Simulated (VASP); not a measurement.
# Ta4Re4H (Cmmm) in VASP: relaxation of cell and atoms with r2SCAN

Aim: the relaxation of cell and atoms of Ta4Re4H with r2SCAN.

All numbers are computed with VASP 6.6.1; they aren't measurements. Logs are shortened: lines on timing, memory, paths and dates and some standing lists are left out, and cuts for length are marked.

## Step 1: The cell of the first run

The structure is orthorhombic, space group Cmmm (No. 65). Conventional cell: a = 6.577 Å, b = 9.128 Å, c = 4.400 Å, α = 90.00°, β = 90.00°, γ = 90.00°. Ta (site symmetry mmm) has 2 H at 2.20 Å and 4 Ta at 2.81 Å and 4 Re at 2.86 Å within 2.9 Å. Ta (site symmetry 2/m) has 8 Re at 2.75 to 3.18 Å and 6 Ta at 2.81 to 3.29 Å and 4 H at 3.57 Å within 3.6 Å. Ta (site symmetry mmm) has 8 Re at 2.64 to 3.19 Å and 6 Ta at 2.81 to 3.29 Å within 3.5 Å. Within 2.4 Å of Re (site symmetry 2mm) lie 1 H at 1.83 Å. Re (site symmetry m2m) has 1 H at 2.25 Å and 4 Re at 2.73 to 2.91 Å and 4 Ta at 2.75 Å within 3.0 Å. H (site symmetry mmm) has 4 Re at 1.83 to 2.25 Å and 2 Ta at 2.20 Å within 2.4 Å.

## Step 2: Relaxation of cell and atoms, r2SCAN

POSCAR reads:

```
Ta4Re4H
1.0
    3.2886638196     -4.5638729453      0.0000000000
    3.2886638196      4.5638729453      0.0000000000
    0.0000000000      0.0000000000      4.3999551435
Ta Re H
4 4 1
Direct
    0.2500000000      0.2500000000      0.5000000000
    0.2500000000      0.7500000000      0.5000000000
    0.7500000000      0.2500000000      0.5000000000
    0.7500000000      0.7500000000      0.5000000000
   -0.0285323844     -0.0285323844      0.0000000000
    0.0029773148      0.4970226852      0.0000000000
    0.4970226852      0.0029773148      0.0000000000
    0.5285323844      0.5285323844      0.0000000000
    0.2500000000      0.2500000000      0.0000000000
```

INCAR.step1 reads:

```
ALGO     = Normal         # electronic algorithm
EDIFF    = 1E-5           # SCF threshold, eV
EDIFFG   = -0.005         # ionic threshold
ENCUT    = 660            # plane-wave cutoff, eV
GGA      = PE             # functional
GGA_COMPAT= F            
IBRION   = 2              # ionic algorithm
ISIF     = 3              # what is computed and relaxed
ISMEAR   = 0              # smearing method
KPAR     = 4            
LASPH    = T              # aspherical terms in the spheres
LCHARG   = F              # write CHGCAR
LREAL    = F              # projectors in reciprocal space
LWAVE    = T              # write WAVECAR
NELM     = 120            # most SCF steps
NELMIN   = 4            
NSW      = 100            # ionic steps
PREC     = Accurate       # precision mode
SIGMA    = 0.1            # smearing width, eV
```

INCAR.step2 reads:

```
ALGO     = Normal         # electronic algorithm
EDIFF    = 1E-7           # SCF threshold, eV
EDIFFG   = -0.025         # ionic threshold
ENCUT    = 660            # plane-wave cutoff, eV
GGA_COMPAT= F            
IBRION   = 2              # ionic algorithm
ISIF     = 3              # what is computed and relaxed
ISMEAR   = 0              # smearing method
ISTART   = 1            
KPAR     = 4            
LASPH    = T              # aspherical terms in the spheres
LCHARG   = F              # write CHGCAR
LMIXTAU  = T            
LREAL    = F              # projectors in reciprocal space
LWAVE    = F              # write WAVECAR
METAGGA  = R2SCAN         # meta-GGA
NELM     = 120            # most SCF steps
NELMIN   = 4            
NSW      = 90             # ionic steps
PREC     = Accurate       # precision mode
SIGMA    = 0.1            # smearing width, eV
```

KPOINTS reads:

```
k-points
0
Gamma
  6 6 8
```

Potentials or basis: VASP PAW PBE potentials, release 64 (Ta_pv, Re, H).

Started as:

```sh
$ cat potpaw_PBE.64/Ta_pv/POTCAR potpaw_PBE.64/Re/POTCAR potpaw_PBE.64/H/POTCAR > POTCAR
$ cp INCAR.step1 INCAR
$ mpirun -np 4 vasp_std > vasp.out
$ cp INCAR.step2 INCAR
$ mpirun -np 4 vasp_std > vasp.out
```

OUTCAR:

```text
EDIFF = 1E-7
   EDIFFG = -0.025
   ENCUT = 660
   IBRION = 2
   ISIF = 3
   ISMEAR = 0
   ISTART = 1
   LASPH = T
   LREAL = F
   METAGGA = R2SCAN
   NELM = 120
   NELMIN = 4
   NSW = 90
   PREC = Accurate

 ion  position               nearest neighbor table
   1  0.250  0.250  0.500-   9 2.20   9 2.20   2 2.81   3 2.81   2 2.81   3 2.81   8 2.86   8 2.86
                             5 2.86   5 2.86   7 3.15   6 3.15   6 3.15   7 3.15   4 3.29   4 3.29
   2  0.250  0.750  0.500-   6 2.75   7 2.75   6 2.75   7 2.75   1 2.81   4 2.81   1 2.81   4 2.81
                             8 3.18   8 3.18   5 3.18   5 3.18   3 3.29   3 3.29
   3  0.750  0.250  0.500-   6 2.75   7 2.75   6 2.75   7 2.75   1 2.81   4 2.81   4 2.81   1 2.81
                             8 3.18   8 3.18   5 3.18   5 3.18   2 3.29   2 3.29
   4  0.750  0.750  0.500-   5 2.64   8 2.64   5 2.64   8 2.64   2 2.81   3 2.81   3 2.81   2 2.81
                             7 3.19   6 3.19   7 3.19   6 3.19   1 3.29   1 3.29
   5  0.971  0.971  0.000-   9 1.83   4 2.64   4 2.64   6 2.73   7 2.73   1 2.86   1 2.86   6 2.91
                             7 2.91   8 2.91   3 3.18   2 3.18   3 3.18   2 3.18
   6  0.003  0.497  0.000-   5 2.73   8 2.73   2 2.75   3 2.75   2 2.75   3 2.75   8 2.91   5 2.91
                             1 3.15   1 3.15   4 3.19   4 3.19   7 3.29   7 3.29
   7  0.497  0.003  0.000-   5 2.73   8 2.73   2 2.75   3 2.75   2 2.75   3 2.75   8 2.91   5 2.91
                             1 3.15   1 3.15   4 3.19   4 3.19   6 3.29   6 3.29
   8  0.529  0.529  0.000-   9 1.83   4 2.64   4 2.64   6 2.73   7 2.73   1 2.86   1 2.86   7 2.91
                             6 2.91   5 2.91   3 3.18   2 3.18   3 3.18   2 3.18
   9  0.250  0.250  0.000-   5 1.83   8 1.83   1 2.20   1 2.20

  LATTYP: Found a base centered orthorhombic cell.
 ALAT       =     6.5773276392
 B/A-ratio  =     1.3877590400
 C/A-ratio  =     0.6689578785

  Lattice vectors:

 A1 = (   3.2886638196,  -4.5638729453,   0.0000000000)
 A2 = (   3.2886638196,   4.5638729453,   0.0000000000)
 A3 = (   0.0000000000,   0.0000000000,   4.3999551435)

Analysis of symmetry for initial positions (statically):
=====================================================================
 Subroutine PRICEL returns:
 Original cell was already a primitive cell.

 Routine SETGRP: Setting up the symmetry group for a
 base centered orthorhombic supercell.

 Subroutine GETGRP returns: Found  8 space group operations
 (whereof  4 operations were pure point group operations)
 out of a pool of  8 trial point group operations.

The static configuration has the point symmetry C_2v.
 The point group associated with its full space group is D_2h.

Analysis of symmetry for dynamics (positions and initial velocities):
=====================================================================
 Subroutine PRICEL returns:
 Original cell was already a primitive cell.

 Routine SETGRP: Setting up the symmetry group for a
 base centered orthorhombic supercell.

 Subroutine GETGRP returns: Found  8 space group operations
 (whereof  4 operations were pure point group operations)
 out of a pool of  8 trial point group operations.

The dynamic configuration has the point symmetry C_2v.
 The point group associated with its full space group is D_2h.

 Subroutine INISYM returns: Found  8 space group operations
 (whereof  4 operations are pure point group operations),
 and found     1 'primitive' translations

----------------------------------------------------------------------------------------

                                     Primitive cell

  volume of cell :     132.0782

  direct lattice vectors                    reciprocal lattice vectors
     3.288663820 -4.563872945  0.000000000     0.152037431 -0.109556074  0.000000000
     3.288663820  4.563872945  0.000000000     0.152037431  0.109556074  0.000000000
     0.000000000  0.000000000  4.399955143     0.000000000  0.000000000  0.227275044

  length of vectors
     5.625321856  5.625321856  4.399955143     0.187397742  0.187397742  0.227275044

  position of ions in fractional coordinates (direct lattice)
     0.250000000  0.250000000  0.500000000
     0.250000000  0.750000000  0.500000000
     0.750000000  0.250000000  0.500000000
     0.750000000  0.750000000  0.500000000
     0.971467616  0.971467616  0.000000000
     0.002977315  0.497022685  0.000000000
     0.497022685  0.002977315  0.000000000
     0.528532384  0.528532384  0.000000000
     0.250000000  0.250000000  0.000000000

  ion indices of the primitive-cell ions
   primitive index   ion index
                 1           1
                 2           2
                 3           3
                 4           4
                 5           5
                 6           6
                 7           7
                 8           8
                 9           9

----------------------------------------------------------------------------------------

 KPOINTS: k-points

Automatic generation of k-mesh.
 Grid dimensions read from file:
 generate k-points for:    6    6    8

 Generating k-lattice:

  Cartesian coordinates                     Fractional coordinates (reciprocal lattice)
     0.025339572 -0.018259346  0.000000000     0.166666667  0.000000000  0.000000000
     0.025339572  0.018259346  0.000000000     0.000000000  0.166666667  0.000000000
     0.000000000  0.000000000  0.028409381     0.000000000  0.000000000  0.125000000

  Length of vectors
     0.031232957  0.031232957  0.028409381

  Shift w.r.t. Gamma in fractional coordinates (k-lattice)
     0.000000000  0.000000000  0.000000000

 Subroutine IBZKPT returns following result:
 ===========================================

 Found     65 irreducible k-points:

 Following reciprocal coordinates:
            Coordinates               Weight
  0.000000  0.000000  0.000000      1.000000
  0.166667 -0.000000  0.000000      4.000000
  0.333333  0.000000  0.000000      4.000000
  0.500000 -0.000000  0.000000      2.000000
  0.166667  0.166667  0.000000      2.000000
  0.333333  0.166667  0.000000      4.000000
[... 16 lines left out ...]
  0.333333  0.333333  0.125000      4.000000
  0.500000  0.333333  0.125000      8.000000
 [... further k-points ...]
   k-points           NKPTS =     65   k-points in BZ     NKDIM =     65   number of bands    NBANDS=     43
   number of dos      NEDOS =    301   number of ions     NIONS =      9
   total plane-waves  NPLWV =  92160
   dimension x,y,z NGX =    48 NGY =   48 NGZ =   40
   dimension x,y,z NGXF=    96 NGYF=   96 NGZF=   80
   ions per type =               4   4   1
   NGX,Y,Z   is equivalent  to a cutoff of  14.19, 14.19, 15.11 a.u.
   NGXF,Y,Z  is equivalent  to a cutoff of  28.37, 28.37, 30.23 a.u.
 SYSTEM =  unknown system
   PREC   = accura    normal or accurate (medium, high low for compatibility)
   ISTART =      1    job   : 0-new  1-cont  2-samecut
   ICHARG =      0    charge: 1-file 2-atom 10-const
   ISPIN  =      1    spin polarized calculation?
   LNONCOLLINEAR =      F non collinear calculations
   LSORBIT =      F    spin-orbit coupling
   LASPH  =      T    aspherical Exc in radial PAW
   ENCUT  =  660.0 eV  48.51 Ry    6.96 a.u.  11.78 11.78  9.22*2*pi/ulx,y,z
   NELM   =    120;   NELMIN=  4; NELMDL=  0     # of ELM steps
   EDIFF  = 0.1E-06   stopping-criterion for ELM
   LREAL  =      F    real-space projection
   EDIFFG = -.3E-01   stopping-criterion for IOM
   NSW    =     90    number of steps for IOM
   IBRION =      2    ionic relax: 0-MD 1-quasi-New 2-CG
   NFREE  =      1    steps in history (QN), initial steepest desc. (CG)
   ISIF   =      3    stress and relaxation
   ISYM   =      2    0-nonsym 1-usesym 2-fastsym
   POTIM  = 0.5000    time-step for ionic-motion
   TEBEG  =    0.0;   TEEND  =   0.0 temperature during run
   PSTRESS=    0.0 pullay stress
   NELECT =      73.0000    total number of electrons
   NUPDOWN=      -1.0000    fix difference up-down
   EMIN   =  10.00;   EMAX   =-10.00  energy-range for DOS
   EFERMI =   0.00;   METHOD = LEGACY
   ISMEAR =     0;   SIGMA  =   0.10  broadening in eV -4-tet -1-fermi 0-gaus
   EFERMI_NEDOS =   21; number of points for ismear=-14 and -15
   IALGO  =     38    algorithm
   IMIX   =      4    mixing-type and parameters
     AMIX     =   0.40;   BMIX     =  1.00
     AMIX_MAG =   1.60;   BMIX_MAG =  1.00
  volume/ion in A,a.u.               =      14.68        99.03
  Fermi-wavevector in a.u.,A,eV,Ry     =   1.343503  2.538853 24.558526  1.805001
  Thomas-Fermi vector in A             =   2.471572
   LORBIT       =      0    0 simple, 1 ext, 2 COOP (PROOUT), +10 PAW based schemes
   METAGGA = R2SCAN    functional components
   LHFCALC =     F    Hartree Fock is set to
   AEXX    =    0.0000 exact exchange contribution
   IVDW    =     0    specifies the selected vdW correction
   LEPSILON=     F    determine dielectric tensor
   LRPA    =     F    only Hartree local field effects (RPA)
 conjugate gradient relaxation of ions
 non-spin polarized calculation
 Gauss-broadening in eV      SIGMA  =   0.10
  energy-cutoff  :      660.00
  volume of cell :      132.08
 maximum number of plane-waves:      5118
   NGX = 23   NGY = 23   NGZ = 19

--------------------------------------- Ionic step        1  -------------------------------------------

 number of electron      73.0000006 magnetization

 Free energy of the ion-electron system (eV)
  ---------------------------------------------------
  ext. energy  EPLUGINS =         0.00000000
  ---------------------------------------------------
  free energy    TOTEN  =      -408.79029060 eV

  energy without entropy =     -408.77410442  energy(sigma->0) =     -408.78219751

------------------------ aborting loop because EDIFF is reached ----------------------------------------

  FORCE on cell =-STRESS in cart. coord.  units (eV):
  Direction    XX          YY          ZZ          XY          YZ          ZX
  --------------------------------------------------------------------------------------
  -------------------------------------------------------------------------------------
  Total       -0.1492201      0.7495142      0.7781620      0.0000000      0.0000000      0.0000000
  in kB       -1.8101168      9.0919948      9.4395077      0.0000000      0.0000000      0.0000000
  external PRESSURE =       5.5737952 kB  Pullay stress =       0.0000000 kB
[... 157 lines left out ...]
  energy  without entropy=     -408.7770792388  energy(sigma->0) =     -408.78497359

--------------------------------------- Ionic step        5  -------------------------------------------

 number of electron      73.0000008 magnetization

 Free energy of the ion-electron system (eV)
  ---------------------------------------------------
  ext. energy  EPLUGINS =         0.00000000
  ---------------------------------------------------
  free energy    TOTEN  =      -408.79376913 eV

  energy without entropy =     -408.77786793  energy(sigma->0) =     -408.78581853

 E-fermi :   6.9413     XC(G=0): -14.3357

 val. band max:        6.9303061983   @ k =   0.3333   0.3333   0.3750
 cond. band min:       6.9495133541   @ k =  -0.3333   0.3333   0.0000
 fundamental gap:      0.0192071558
 Fermi energy:         6.9412943969

 k-point     1 :       0.0000    0.0000    0.0000
  band No.  band energies     occupation
      1     -29.1002      2.00000
      2     -29.0267      2.00000
      3     -29.0100      2.00000
      4     -28.7602      2.00000
      5     -28.5769      2.00000
      6     -28.5167      2.00000
[... 1093 lines left out ...]
     42       8.6139      0.00000
     43       8.7683      0.00000

 [... further k-points ...]
[... 5 lines left out ...]
  --------------------------------------------------------------------------------------
  -------------------------------------------------------------------------------------
  Total        0.0342808     -0.0813131      0.1088301      0.0000000      0.0000000      0.0000000
  in kB        0.4150241     -0.9844253      1.3175628      0.0000000      0.0000000      0.0000000
  external PRESSURE =       0.2493872 kB  Pullay stress =       0.0000000 kB
[... 24 lines left out ...]
  FREE ENERGIE OF THE ION-ELECTRON SYSTEM (eV)
  ---------------------------------------------------
  free  energy   TOTEN  =      -408.7937691277 eV

  energy  without entropy=     -408.7778679306  energy(sigma->0) =     -408.78581853

 reached required accuracy - stopping structural energy minimisation
```

Wall time 82 min (4 MPI ranks of AMD EPYC 7R43 (Zen 3), shared host); peak memory 0.64 GiB.

Results:

```
Free energy                           : -408.7938 eV
Relaxed volume                        : 14.70 Å³/atom
Relaxed cell                          : a = 5.628 Å, b = 5.628 Å, c = 4.410 Å, α = 90.00°, β = 90.00°, γ = 108.67°
Space group after relaxing (to 0.1 Å) : Cmmm (No. 65)
Energy gained by relaxing             : 0.4 meV/atom
Ionic steps                           : 5
Pressure after relaxing               : 0.0 GPa
Largest force after relaxing          : 0.020 eV/Å
Band gap on the k mesh                : zero (an odd number of electrons rules out a gap without spin polarisation)
```

Forces on the atoms (eV/Å):
```
Ta   0.000  0.000  0.000
Ta   0.000  0.000  0.000
Ta   0.000  0.000  0.000
Ta   0.000  0.000  0.000
Re   0.001  0.000  0.000
Re   0.000 -0.020  0.000
Re   0.000  0.020  0.000
Re  -0.001  0.000  0.000
H    0.000  0.000  0.000
```

Step by step:
```tsv
step	energy change (eV)	largest force (eV/Å)	pressure (GPa)	volume (Å³)
1	0.0000	0.1986	0.56	132.08
2	0.0000	0.0107	-1.53	133.06
3	-0.0025	0.0945	-0.48	132.56
4	-0.0026	0.0960	0.53	132.12
5	-0.0035	0.0203	0.02	132.34
```

Final structure:
```
CELL_PARAMETERS angstrom
3.28168 -4.57253 0.00000
3.28168 4.57253 0.00000
0.00000 0.00000 4.40966
ATOMIC_POSITIONS crystal
Ta 0.25000 0.25000 0.50000
Ta 0.25000 0.75000 0.50000
Ta 0.75000 0.25000 0.50000
Ta 0.75000 0.75000 0.50000
Re 0.97018 0.97018 0.00000
Re 0.00316 0.49684 0.00000
Re 0.49684 0.00316 0.00000
Re 0.52982 0.52982 0.00000
H 0.25000 0.25000 0.00000
```

Caveat: the PAW data sets were made with another functional, which shifts forces and pressure a little; spin-orbit coupling is left out, which moves the levels of the heavy elements.
